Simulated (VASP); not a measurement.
# TaV2 (Fd-3m) in VASP: single point with r2SCAN

Aim: the single point of TaV2 with r2SCAN.

All numbers are computed with VASP 6.6.1; they aren't measurements. Logs are shortened: lines on timing, memory, paths and dates and some standing lists are left out, and cuts for length are marked.

## Step 1: The cell of the first run

Symmetry: Fd-3m, No. 227, cubic system. Conventional cell: a = 7.101 Å, b = 7.101 Å, c = 7.101 Å, α = 90.00°, β = 90.00°, γ = 90.00°. Within 3.9 Å of Ta (site symmetry -43m) lie 12 V at 2.94 Å and 4 Ta at 3.07 Å. Within 3.3 Å of V (site symmetry -3m) lie 6 V at 2.51 Å and 6 Ta at 2.94 Å.

## Step 2: Single point, r2SCAN

The input, POSCAR:

```
TaV2
1.0
    0.0000000000      3.5502645316      3.5502645316
    3.5502645316      0.0000000000      3.5502645316
    3.5502645316      3.5502645316      0.0000000000
Ta V
2 4
Direct
    0.5000000000      0.5000000000      0.5000000000
    0.7500000000      0.7500000000      0.7500000000
    0.1250000000      0.1250000000      0.6250000000
    0.1250000000      0.1250000000      0.1250000000
    0.1250000000      0.6250000000      0.1250000000
    0.6250000000      0.1250000000      0.1250000000
```

The input, INCAR.step1:

```
ALGO = Normal ; EDIFF = 1E-4
ENCUT = 520 ; GGA = PE
ISMEAR = 0 ; LASPH = T
LCHARG = F ; LREAL = F
LWAVE = T ; NBANDS = 46
NELM = 100 ; PREC = Accurate
SIGMA = 0.1
```

The input, INCAR.step2:

```
ALGO = Normal ; EDIFF = 1E-6
ENCUT = 520 ; ISIF = 2
ISMEAR = 0 ; ISTART = 1
LASPH = T ; LCHARG = F
LMIXTAU = T ; LREAL = F
LWAVE = F ; METAGGA = R2SCAN
NBANDS = 46 ; NELM = 100
PREC = Accurate ; SIGMA = 0.1
```

The input, KPOINTS:

```
k-points
0
Gamma
  10 10 10
```

Potentials or basis: VASP PAW PBE potentials, release 64 (Ta_pv, V_sv).

Command:

```
cat potpaw_PBE.64/Ta_pv/POTCAR potpaw_PBE.64/V_sv/POTCAR > POTCAR
cp INCAR.step1 INCAR
mpirun -np 1 vasp_std > vasp.out
cp INCAR.step2 INCAR
mpirun -np 1 vasp_std > vasp.out
```

OUTCAR:

```text
EDIFF = 1E-6
   ENCUT = 520
   ISIF = 2
   ISMEAR = 0
   ISTART = 1
   LASPH = T
   LREAL = F
   METAGGA = R2SCAN
   NELM = 100
   PREC = Accurate

 ion  position               nearest neighbor table
   1  0.500  0.500  0.500-   3 2.94   4 2.94   5 2.94   3 2.94   4 2.94   6 2.94   4 2.94   5 2.94
                             6 2.94   3 2.94   5 2.94   6 2.94   2 3.07   2 3.07   2 3.07   2 3.07
   2  0.750  0.750  0.750-   3 2.94   5 2.94   6 2.94   4 2.94   5 2.94   6 2.94   3 2.94   4 2.94
                             6 2.94   3 2.94   4 2.94   5 2.94   1 3.07   1 3.07   1 3.07   1 3.07
   3  0.125  0.125  0.625-   4 2.51   4 2.51   5 2.51   6 2.51   5 2.51   6 2.51   1 2.94   2 2.94
                             1 2.94   2 2.94   1 2.94   2 2.94
   4  0.125  0.125  0.125-   3 2.51   5 2.51   6 2.51   3 2.51   5 2.51   6 2.51   1 2.94   2 2.94
                             1 2.94   2 2.94   1 2.94   2 2.94
   5  0.125  0.625  0.125-   4 2.51   3 2.51   3 2.51   4 2.51   6 2.51   6 2.51   2 2.94   1 2.94
                             2 2.94   2 2.94   1 2.94   1 2.94
   6  0.625  0.125  0.125-   4 2.51   3 2.51   5 2.51   3 2.51   4 2.51   5 2.51   2 2.94   1 2.94
                             1 2.94   2 2.94   2 2.94   1 2.94

  LATTYP: Found a face centered cubic cell.
 ALAT       =     7.1005290632

  Lattice vectors:

 A1 = (   0.0000000000,   3.5502645316,   3.5502645316)
 A2 = (   3.5502645316,   0.0000000000,   3.5502645316)
 A3 = (   3.5502645316,   3.5502645316,   0.0000000000)

Analysis of symmetry for initial positions (statically):
=====================================================================
 Subroutine PRICEL returns:
 Original cell was already a primitive cell.

 Routine SETGRP: Setting up the symmetry group for a
 face centered cubic supercell.

 Subroutine GETGRP returns: Found 48 space group operations
 (whereof 24 operations were pure point group operations)
 out of a pool of 48 trial point group operations.

The static configuration has the point symmetry T_d .
 The point group associated with its full space group is O_h .

Analysis of symmetry for dynamics (positions and initial velocities):
=====================================================================
 Subroutine PRICEL returns:
 Original cell was already a primitive cell.

 Routine SETGRP: Setting up the symmetry group for a
 face centered cubic supercell.

 Subroutine GETGRP returns: Found 48 space group operations
 (whereof 24 operations were pure point group operations)
 out of a pool of 48 trial point group operations.

The dynamic configuration has the point symmetry T_d .
 The point group associated with its full space group is O_h .

 Subroutine INISYM returns: Found 48 space group operations
 (whereof 24 operations are pure point group operations),
 and found     1 'primitive' translations

[... 109 lines left out ...]
   ISYM   =      2    0-nonsym 1-usesym 2-fastsym
   POTIM  = 0.5000    time-step for ionic-motion
   TEBEG  =    0.0;   TEEND  =   0.0 temperature during run
   PSTRESS=    0.0 pullay stress
   NELECT =      74.0000    total number of electrons
   NUPDOWN=      -1.0000    fix difference up-down
   EMIN   =  10.00;   EMAX   =-10.00  energy-range for DOS
   EFERMI =   0.00;   METHOD = LEGACY
   ISMEAR =     0;   SIGMA  =   0.10  broadening in eV -4-tet -1-fermi 0-gaus
   EFERMI_NEDOS =   21; number of points for ismear=-14 and -15
   IALGO  =     38    algorithm
   IMIX   =      4    mixing-type and parameters
     AMIX     =   0.40;   BMIX     =  1.00
     AMIX_MAG =   1.60;   BMIX_MAG =  1.00
  volume/ion in A,a.u.               =      14.92       100.66
  Fermi-wavevector in a.u.,A,eV,Ry     =   1.536555  2.903667 32.123360  2.361000
  Thomas-Fermi vector in A             =   2.643187
   LORBIT       =      0    0 simple, 1 ext, 2 COOP (PROOUT), +10 PAW based schemes
   METAGGA = R2SCAN    functional components
   LHFCALC =     F    Hartree Fock is set to
   AEXX    =    0.0000 exact exchange contribution
   IVDW    =     0    specifies the selected vdW correction
   LEPSILON=     F    determine dielectric tensor
   LRPA    =     F    only Hartree local field effects (RPA)
 non-spin polarized calculation
 Gauss-broadening in eV      SIGMA  =   0.10
  energy-cutoff  :      520.00
  volume of cell :       89.50
 maximum number of plane-waves:      2450
 NGX is ok and might be reduce to    40
   NGX = 19   NGY = 19   NGZ = 19

 number of electron      74.0000012 magnetization

 Free energy of the ion-electron system (eV)
  ---------------------------------------------------
  ext. energy  EPLUGINS =         0.00000000
  ---------------------------------------------------
  free energy    TOTEN  =      -154.42632128 eV

  energy without entropy =     -154.37228616  energy(sigma->0) =     -154.39930372

 E-fermi :   7.7176     XC(G=0): -13.9801

 val. band max:        7.7098191699   @ k =  -0.4000   0.2000   0.1000
 cond. band min:       7.7206591350   @ k =   0.3000   0.1000   0.0000
 fundamental gap:      0.0108399651
 Fermi energy:         7.7175617405

 k-point     1 :       0.0000    0.0000    0.0000
  band No.  band energies     occupation
      1     -58.2968      2.00000
      2     -58.0405      2.00000
      3     -58.0405      2.00000
      4     -58.0405      2.00000
      5     -31.8205      2.00000
      6     -31.2166      2.00000
[... 1165 lines left out ...]
     45      10.7159      0.00000
     46      10.8793      0.00000

 [... further k-points ...]
[... 5 lines left out ...]
  --------------------------------------------------------------------------------------
  -------------------------------------------------------------------------------------
  Total        0.3511911      0.3511911      0.3511911      0.0000000      0.0000000     -0.0000000
  in kB        6.2869784      6.2869784      6.2869784      0.0000000      0.0000000     -0.0000000
  external PRESSURE =       6.2869784 kB  Pullay stress =       0.0000000 kB

 VOLUME and BASIS-vectors are now :
 -----------------------------------------------------------------------------
  energy-cutoff  :      520.00
  volume of cell :       89.50
      direct lattice vectors                 reciprocal lattice vectors
     0.000000000  3.550264532  3.550264532    -0.140834576  0.140834576  0.140834576
     3.550264532  0.000000000  3.550264532     0.140834576 -0.140834576  0.140834576
     3.550264532  3.550264532  0.000000000     0.140834576  0.140834576 -0.140834576

 POSITION                                       TOTAL-FORCE (eV/Angst)
 -----------------------------------------------------------------------------------
      3.55026      3.55026      3.55026         0.000000      0.000000      0.000000
      5.32540      5.32540      5.32540        -0.000000     -0.000000     -0.000000
      2.66270      2.66270      0.88757        -0.000000     -0.000000      0.000000
      0.88757      0.88757      0.88757        -0.000000     -0.000000      0.000000
      2.66270      0.88757      2.66270        -0.000000     -0.000000      0.000000
      0.88757      2.66270      2.66270        -0.000000     -0.000000      0.000000
 -----------------------------------------------------------------------------------
    total drift:                                0.000000     -0.000000      0.000000

  FREE ENERGIE OF THE ION-ELECTRON SYSTEM (eV)
  ---------------------------------------------------
  free  energy   TOTEN  =      -154.4263212763 eV

  energy  without entropy=     -154.3722861614  energy(sigma->0) =     -154.39930372
```

OUTCAR.step1:

```text
EDIFF = 1E-4
   ENCUT = 520
   GGA = PE
   ISMEAR = 0
[... 1421 lines left out ...]
      2.66270      2.66270      0.88757        -0.000000     -0.000000      0.000000
      0.88757      0.88757      0.88757        -0.000000     -0.000000      0.000000
      2.66270      0.88757      2.66270        -0.000000     -0.000000      0.000000
      0.88757      2.66270      2.66270        -0.000000     -0.000000      0.000000
 -----------------------------------------------------------------------------------
    total drift:                                0.000000      0.000000      0.000000

  FREE ENERGIE OF THE ION-ELECTRON SYSTEM (eV)
  ---------------------------------------------------
  free  energy   TOTEN  =       -60.2638369391 eV

  energy  without entropy=      -60.2090933664  energy(sigma->0) =      -60.23646515
```

Run time: 11 min. Hardware: 1 thread of AMD EPYC 7R13 (Zen 3), shared host; peak memory 0.32 GiB.

What came out:

```yaml
Free_energy: -154.4263 eV
Pressure: 0.6 GPa
Band_gap_on_the_k_mesh: zero (bands 37 and 38 overlap by 0.19 eV)
```

Caveat: the PAW data sets were made with another functional, which shifts forces and pressure a little; spin-orbit coupling is left out, which moves the levels of the heavy elements.
